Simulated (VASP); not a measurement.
# CaBe2Ge2 (P4/nmm) in VASP: single point with PBE

Aim: the single point of CaBe2Ge2 with PBE.

Everything below comes from runs of VASP 6.6.1. Logs are shortened: lines on timing, memory, paths and dates and some standing lists are left out, and cuts for length are marked.

### 1 Starting point

The structure is tetragonal, space group P4/nmm (No. 129). Conventional cell: a = 4.065 Å, b = 4.065 Å, c = 10.032 Å, α = 90.00°, β = 90.00°, γ = 90.00°. Ge (site symmetry 4mm) is surrounded by 5 Be at 2.43 to 2.61 Å. Around Ge (site symmetry -4m2) lie 4 Be at 2.30 Å. Around Ca (site symmetry 4mm) lie 8 Ge at 3.11 to 3.24 Å and 8 Be at 3.21 to 3.22 Å. Be (site symmetry 4mm) has 5 Ge at 2.30 to 2.61 Å as nearest neighbours. Be (site symmetry -4m2) has 4 Ge at 2.43 Å as nearest neighbours.

### 2 Single point, PBE

File INCAR:

```
  PREC = Accurate
  ENCUT = 520
  EDIFF = 1E-7
  ISMEAR = -1
  SIGMA = 0.1
  LREAL = False
  LASPH = True
  NELM = 100
  ALGO = Fast
  ISIF = 2
  LWAVE = False
  LCHARG = True
  GGA = PE
  LELF = True
  LVHAR = True
  NBANDS = 53
```

File KPOINTS:

```
Automatic mesh
0
Gamma
  8 8 4
```

File POSCAR:

```
CaBe2Ge2
1.0
    4.0654920000      0.0000000000      0.0000000000
    0.0000000000      4.0654920000      0.0000000000
    0.0000000000      0.0000000000     10.0322590000
Ge Ca Be
4 2 4
Direct
    0.2500000000      0.2500000000      0.3680000000
    0.7500000000      0.7500000000      0.6320000000
    0.7500000000      0.2500000000      0.0000000000
    0.2500000000      0.7500000000      0.0000000000
    0.2500000000      0.2500000000      0.7490000000
    0.7500000000      0.7500000000      0.2510000000
    0.2500000000      0.2500000000      0.1080000000
    0.7500000000      0.7500000000      0.8920000000
    0.7500000000      0.2500000000      0.5000000000
    0.2500000000      0.7500000000      0.5000000000
```

Potentials or basis: VASP PAW PBE potentials, release 64 (Ge_d, Ca_sv, Be).

Command:

```console
> cat potpaw_PBE.64/Ge_d/POTCAR potpaw_PBE.64/Ca_sv/POTCAR potpaw_PBE.64/Be/POTCAR > POTCAR
> mpirun -np 1 vasp_std > vasp.out
```

OUTCAR:

```text
PREC = Accurate
   ENCUT = 520
   EDIFF = 1E-7
   ISMEAR = -1
   LREAL = False
   LASPH = True
   NELM = 100
   ISIF = 2
   GGA = PE

 ion  position               nearest neighbor table
   1  0.250  0.250  0.368-   9 2.43  10 2.43  10 2.43   9 2.43   7 2.61
   2  0.750  0.750  0.632-   9 2.43  10 2.43   9 2.43  10 2.43   8 2.61
   3  0.750  0.250  0.000-   7 2.30   8 2.30   8 2.30   7 2.30   4 2.87   4 2.87   4 2.87   4 2.87

   4  0.250  0.750  0.000-   7 2.30   8 2.30   7 2.30   8 2.30   3 2.87   3 2.87   3 2.87   3 2.87

   5  0.250  0.250  0.749-
   6  0.750  0.750  0.251-
   7  0.250  0.250  0.108-   3 2.30   4 2.30   4 2.30   3 2.30   1 2.61
   8  0.750  0.750  0.892-   3 2.30   4 2.30   3 2.30   4 2.30   2 2.61
   9  0.750  0.250  0.500-   1 2.43   2 2.43   2 2.43   1 2.43
  10  0.250  0.750  0.500-   1 2.43   2 2.43   1 2.43   2 2.43

  LATTYP: Found a simple tetragonal cell.
 ALAT       =     4.0654920000
 C/A-ratio  =     2.4676617246

  Lattice vectors:

 A1 = (   4.0654920000,   0.0000000000,   0.0000000000)
 A2 = (   0.0000000000,   4.0654920000,   0.0000000000)
 A3 = (   0.0000000000,   0.0000000000,  10.0322590000)

Analysis of symmetry for initial positions (statically):
=====================================================================
 Subroutine PRICEL returns:
 Original cell was already a primitive cell.

 Routine SETGRP: Setting up the symmetry group for a
 simple tetragonal supercell.

 Subroutine GETGRP returns: Found 16 space group operations
 (whereof  4 operations were pure point group operations)
 out of a pool of 16 trial point group operations.

The static configuration has the point symmetry C_2h.
 The point group associated with its full space group is D_4h.

Analysis of symmetry for dynamics (positions and initial velocities):
=====================================================================
 Subroutine PRICEL returns:
 Original cell was already a primitive cell.

 Routine SETGRP: Setting up the symmetry group for a
 simple tetragonal supercell.

 Subroutine GETGRP returns: Found 16 space group operations
 (whereof  4 operations were pure point group operations)
 out of a pool of 16 trial point group operations.

The dynamic configuration has the point symmetry C_2h.
 The point group associated with its full space group is D_4h.

 Subroutine INISYM returns: Found 16 space group operations
 (whereof  4 operations are pure point group operations),
 and found     1 'primitive' translations

----------------------------------------------------------------------------------------

                                     Primitive cell

  volume of cell :     165.8154

  direct lattice vectors                    reciprocal lattice vectors
     4.065492000  0.000000000  0.000000000     0.245972689  0.000000000  0.000000000
     0.000000000  4.065492000  0.000000000     0.000000000  0.245972689  0.000000000
     0.000000000  0.000000000 10.032259000     0.000000000  0.000000000  0.099678447

  length of vectors
     4.065492000  4.065492000 10.032259000     0.245972689  0.245972689  0.099678447

  position of ions in fractional coordinates (direct lattice)
     0.250000000  0.250000000  0.368000000
     0.750000000  0.750000000  0.632000000
     0.750000000  0.250000000  0.000000000
     0.250000000  0.750000000  0.000000000
     0.250000000  0.250000000  0.749000000
     0.750000000  0.750000000  0.251000000
     0.250000000  0.250000000  0.108000000
     0.750000000  0.750000000  0.892000000
     0.750000000  0.250000000  0.500000000
     0.250000000  0.750000000  0.500000000

  ion indices of the primitive-cell ions
   primitive index   ion index
                 1           1
                 2           2
                 3           3
                 4           4
                 5           5
                 6           6
                 7           7
                 8           8
                 9           9
                10          10

----------------------------------------------------------------------------------------

 KPOINTS: Automatic mesh

Automatic generation of k-mesh.
 Grid dimensions read from file:
 generate k-points for:    8    8    4

 Generating k-lattice:

  Cartesian coordinates                     Fractional coordinates (reciprocal lattice)
     0.030746586  0.000000000  0.000000000     0.125000000  0.000000000  0.000000000
     0.000000000  0.030746586  0.000000000     0.000000000  0.125000000  0.000000000
     0.000000000  0.000000000  0.024919612     0.000000000  0.000000000  0.250000000

  Length of vectors
     0.030746586  0.030746586  0.024919612

  Shift w.r.t. Gamma in fractional coordinates (k-lattice)
     0.000000000  0.000000000  0.000000000

 Subroutine IBZKPT returns following result:
 ===========================================

 Found     45 irreducible k-points:

 Following reciprocal coordinates:
            Coordinates               Weight
  0.000000  0.000000  0.000000      1.000000
  0.125000  0.000000  0.000000      4.000000
  0.250000  0.000000  0.000000      4.000000
  0.375000  0.000000  0.000000      4.000000
  0.500000  0.000000  0.000000      2.000000
  0.125000  0.125000  0.000000      4.000000
[... 16 lines left out ...]
  0.375000  0.125000  0.250000     16.000000
  0.500000  0.125000  0.250000      8.000000
 [... further k-points ...]
   k-points           NKPTS =     45   k-points in BZ     NKDIM =     45   number of bands    NBANDS=     53
   number of dos      NEDOS =    301   number of ions     NIONS =     10
   total plane-waves  NPLWV =  72000
   dimension x,y,z NGX =    30 NGY =   30 NGZ =   80
   dimension x,y,z NGXF=    60 NGYF=   60 NGZF=  160
   ions per type =               4   2   4
   NGX,Y,Z   is equivalent  to a cutoff of  12.27, 12.27, 13.26 a.u.
   NGXF,Y,Z  is equivalent  to a cutoff of  24.54, 24.54, 26.51 a.u.
 SYSTEM =  unknown system
   PREC   = accura    normal or accurate (medium, high low for compatibility)
   ISTART =      0    job   : 0-new  1-cont  2-samecut
   ICHARG =      2    charge: 1-file 2-atom 10-const
   ISPIN  =      1    spin polarized calculation?
   LNONCOLLINEAR =      F non collinear calculations
   LSORBIT =      F    spin-orbit coupling
   LASPH  =      T    aspherical Exc in radial PAW
   ENCUT  =  520.0 eV  38.22 Ry    6.18 a.u.   7.56  7.56 18.65*2*pi/ulx,y,z
   NELM   =    100;   NELMIN=  2; NELMDL= -5     # of ELM steps
   EDIFF  = 0.1E-06   stopping-criterion for ELM
   LREAL  =      F    real-space projection
   EDIFFG = 0.1E-05   stopping-criterion for IOM
   NSW    =      0    number of steps for IOM
   IBRION =     -1    ionic relax: 0-MD 1-quasi-New 2-CG
   NFREE  =      0    steps in history (QN), initial steepest desc. (CG)
   ISIF   =      2    stress and relaxation
   ISYM   =      2    0-nonsym 1-usesym 2-fastsym
   POTIM  = 0.5000    time-step for ionic-motion
   TEBEG  =    0.0;   TEEND  =   0.0 temperature during run
   PSTRESS=    0.0 pullay stress
   NELECT =      84.0000    total number of electrons
   NUPDOWN=      -1.0000    fix difference up-down
   EMIN   =  10.00;   EMAX   =-10.00  energy-range for DOS
   EFERMI =   0.00;   METHOD = LEGACY
   ISMEAR =    -1;   SIGMA  =   0.10  broadening in eV -4-tet -1-fermi 0-gaus
   EFERMI_NEDOS =   21; number of points for ismear=-14 and -15
   IALGO  =     68    algorithm
   IMIX   =      4    mixing-type and parameters
     AMIX     =   0.40;   BMIX     =  1.00
     AMIX_MAG =   1.60;   BMIX_MAG =  1.00
  volume/ion in A,a.u.               =      16.58       111.90
  Fermi-wavevector in a.u.,A,eV,Ry     =   1.305047  2.466182 23.172744  1.703149
  Thomas-Fermi vector in A             =   2.435942
   LORBIT       =      0    0 simple, 1 ext, 2 COOP (PROOUT), +10 PAW based schemes
   GGA     = PE    functional components
   LHFCALC =     F    Hartree Fock is set to
   AEXX    =    0.0000 exact exchange contribution
   IVDW    =     0    specifies the selected vdW correction
   LEPSILON=     F    determine dielectric tensor
   LRPA    =     F    only Hartree local field effects (RPA)
 non-spin polarized calculation
 RMM-DIIS sequential band-by-band and
  energy-cutoff  :      520.00
  volume of cell :      165.82
 maximum number of plane-waves:      4487
   NGX = 15   NGY = 15   NGZ = 37

 number of electron      83.9999913 magnetization

 Free energy of the ion-electron system (eV)
  ---------------------------------------------------
  ext. energy  EPLUGINS =         0.00000000
  ---------------------------------------------------
  free energy    TOTEN  =       -39.06300539 eV

  energy without entropy =      -38.99939523  energy(sigma->0) =      -39.03120031

 E-fermi :   5.4358     XC(G=0): -10.3094

 val. band max:        5.4143892328   @ k =   0.1250   0.1250   0.5000
 cond. band min:       5.4549658305   @ k =   0.1250   0.0000   0.0000
 fundamental gap:      0.0405765977
 Fermi energy:         5.4357970032

 k-point     1 :       0.0000    0.0000    0.0000
  band No.  band energies     occupation
      1     -35.5035      2.00000
      2     -35.5034      2.00000
      3     -19.1618      2.00000
      4     -19.1442      2.00000
      5     -19.0323      2.00000
      6     -19.0227      2.00000
[... 45 lines left out ...]
     52       9.3044      0.00000
     53       9.3543      0.00000

 k-point     2 :       0.1250    0.0000    0.0000
  band No.  band energies     occupation
      1     -35.5030      2.00000
      2     -35.5029      2.00000
      3     -19.1544      2.00000
      4     -19.1393      2.00000
      5     -19.0360      2.00000
      6     -19.0209      2.00000
[... 45 lines left out ...]
     52       9.0300      0.00000
     53       9.3670      0.00000
[... 1174 lines left out ...]
     52       9.5347      0.00000
     53       9.6381      0.00000

 k-point    24 :       0.5000    0.1250    0.2500
  band No.  band energies     occupation
      1     -35.4998      2.00000
      2     -35.4998      2.00000
      3     -19.0832      2.00000
      4     -19.0832      2.00000
      5     -19.0675      2.00000
      6     -19.0675      2.00000
[... 45 lines left out ...]
     52       9.2442      0.00000
     53       9.8239      0.00000

 [... further k-points ...]

------------------------ aborting loop because EDIFF is reached ----------------------------------------

  FORCE on cell =-STRESS in cart. coord.  units (eV):
  Direction    XX          YY          ZZ          XY          YZ          ZX
  --------------------------------------------------------------------------------------
  -------------------------------------------------------------------------------------
  Total        0.1144934      0.1144934     -2.0170910      0.0000000     -0.0000000      0.0000000
  in kB        1.1062829      1.1062829    -19.4899679      0.0000000     -0.0000000      0.0000000
  external PRESSURE =      -5.7591340 kB  Pullay stress =       0.0000000 kB

 VOLUME and BASIS-vectors are now :
 -----------------------------------------------------------------------------
  energy-cutoff  :      520.00
  volume of cell :      165.82
      direct lattice vectors                 reciprocal lattice vectors
     4.065492000  0.000000000  0.000000000     0.245972689  0.000000000  0.000000000
     0.000000000  4.065492000  0.000000000     0.000000000  0.245972689  0.000000000
     0.000000000  0.000000000 10.032259000     0.000000000  0.000000000  0.099678447

 POSITION                                       TOTAL-FORCE (eV/Angst)
 -----------------------------------------------------------------------------------
      1.01637      1.01637      3.69187         0.000000     -0.000000     -0.361743
      3.04912      3.04912      6.34039        -0.000000     -0.000000      0.361743
      3.04912      1.01637      0.00000         0.000000     -0.000000      0.000000
      1.01637      3.04912      0.00000        -0.000000      0.000000      0.000000
      1.01637      1.01637      7.51416        -0.000000      0.000000     -0.098378
      3.04912      3.04912      2.51810        -0.000000     -0.000000      0.098378
      1.01637      1.01637      1.08348         0.000000     -0.000000      1.836327
      3.04912      3.04912      8.94878         0.000000     -0.000000     -1.836327
      3.04912      1.01637      5.01613         0.000000     -0.000000      0.000000
      1.01637      3.04912      5.01613         0.000000     -0.000000      0.000000
 -----------------------------------------------------------------------------------
    total drift:                                0.000000      0.000000      0.000000

  FREE ENERGIE OF THE ION-ELECTRON SYSTEM (eV)
  ---------------------------------------------------
  free  energy   TOTEN  =       -39.0630053918 eV

  energy  without entropy=      -38.9993952340  energy(sigma->0) =      -39.03120031
```

It took 20 min on 1 thread of Intel Xeon 6975P-C (Granite Rapids), shared host; peak memory 0.47 GiB.

Results:

```yaml
Free_energy: -39.0630 eV
Pressure: -0.6 GPa
Largest_force: 1.836 eV/Å
Band_gap_on_the_k_mesh: none (metal or under the smearing width)
```

Forces in eV/Å, atoms in the order of the input:
```
Ge   0.000  0.000 -0.362
Ge   0.000  0.000  0.362
Ge   0.000  0.000  0.000
Ge   0.000  0.000  0.000
Ca   0.000  0.000 -0.098
Ca   0.000  0.000  0.098
Be   0.000  0.000  1.836
Be   0.000  0.000 -1.836
Be   0.000  0.000  0.000
Be   0.000  0.000  0.000
```

Levels at points of the mesh, in eV from the Fermi level:
| k point | band 39 | band 40 | band 41 | band 42 | band 43 | band 44 | band 45 | band 46 |
| --- | --- | --- | --- | --- | --- | --- | --- | --- |
| (0.00, 0.00, 0.00) | -0.03 | 0.02 | 0.18 | 0.55 | 0.55 | 0.56 | 1.19 | 1.51 |
| (0.50, 0.00, 0.00) | -1.69 | -1.69 | -0.75 | -0.75 | -0.33 | -0.33 | 1.98 | 1.98 |
| (0.50, 0.50, 0.00) | -2.92 | -2.92 | -2.17 | -2.17 | 1.65 | 1.65 | 2.85 | 2.85 |
| (0.00, 0.00, 0.50) | -1.85 | -0.15 | 0.31 | 0.74 | 0.74 | 0.89 | 1.10 | 1.25 |
| (0.50, 0.00, 0.50) | -0.68 | -0.68 | -0.63 | -0.63 | -0.30 | -0.30 | 1.39 | 1.39 |
| (0.50, 0.50, 0.50) | -2.66 | -2.66 | -2.47 | -2.47 | 0.83 | 0.83 | 3.29 | 3.29 |

Caveat: forces of over 1 eV/Å show positions far from the minimum, so gaps and moduli don't describe the material at rest.
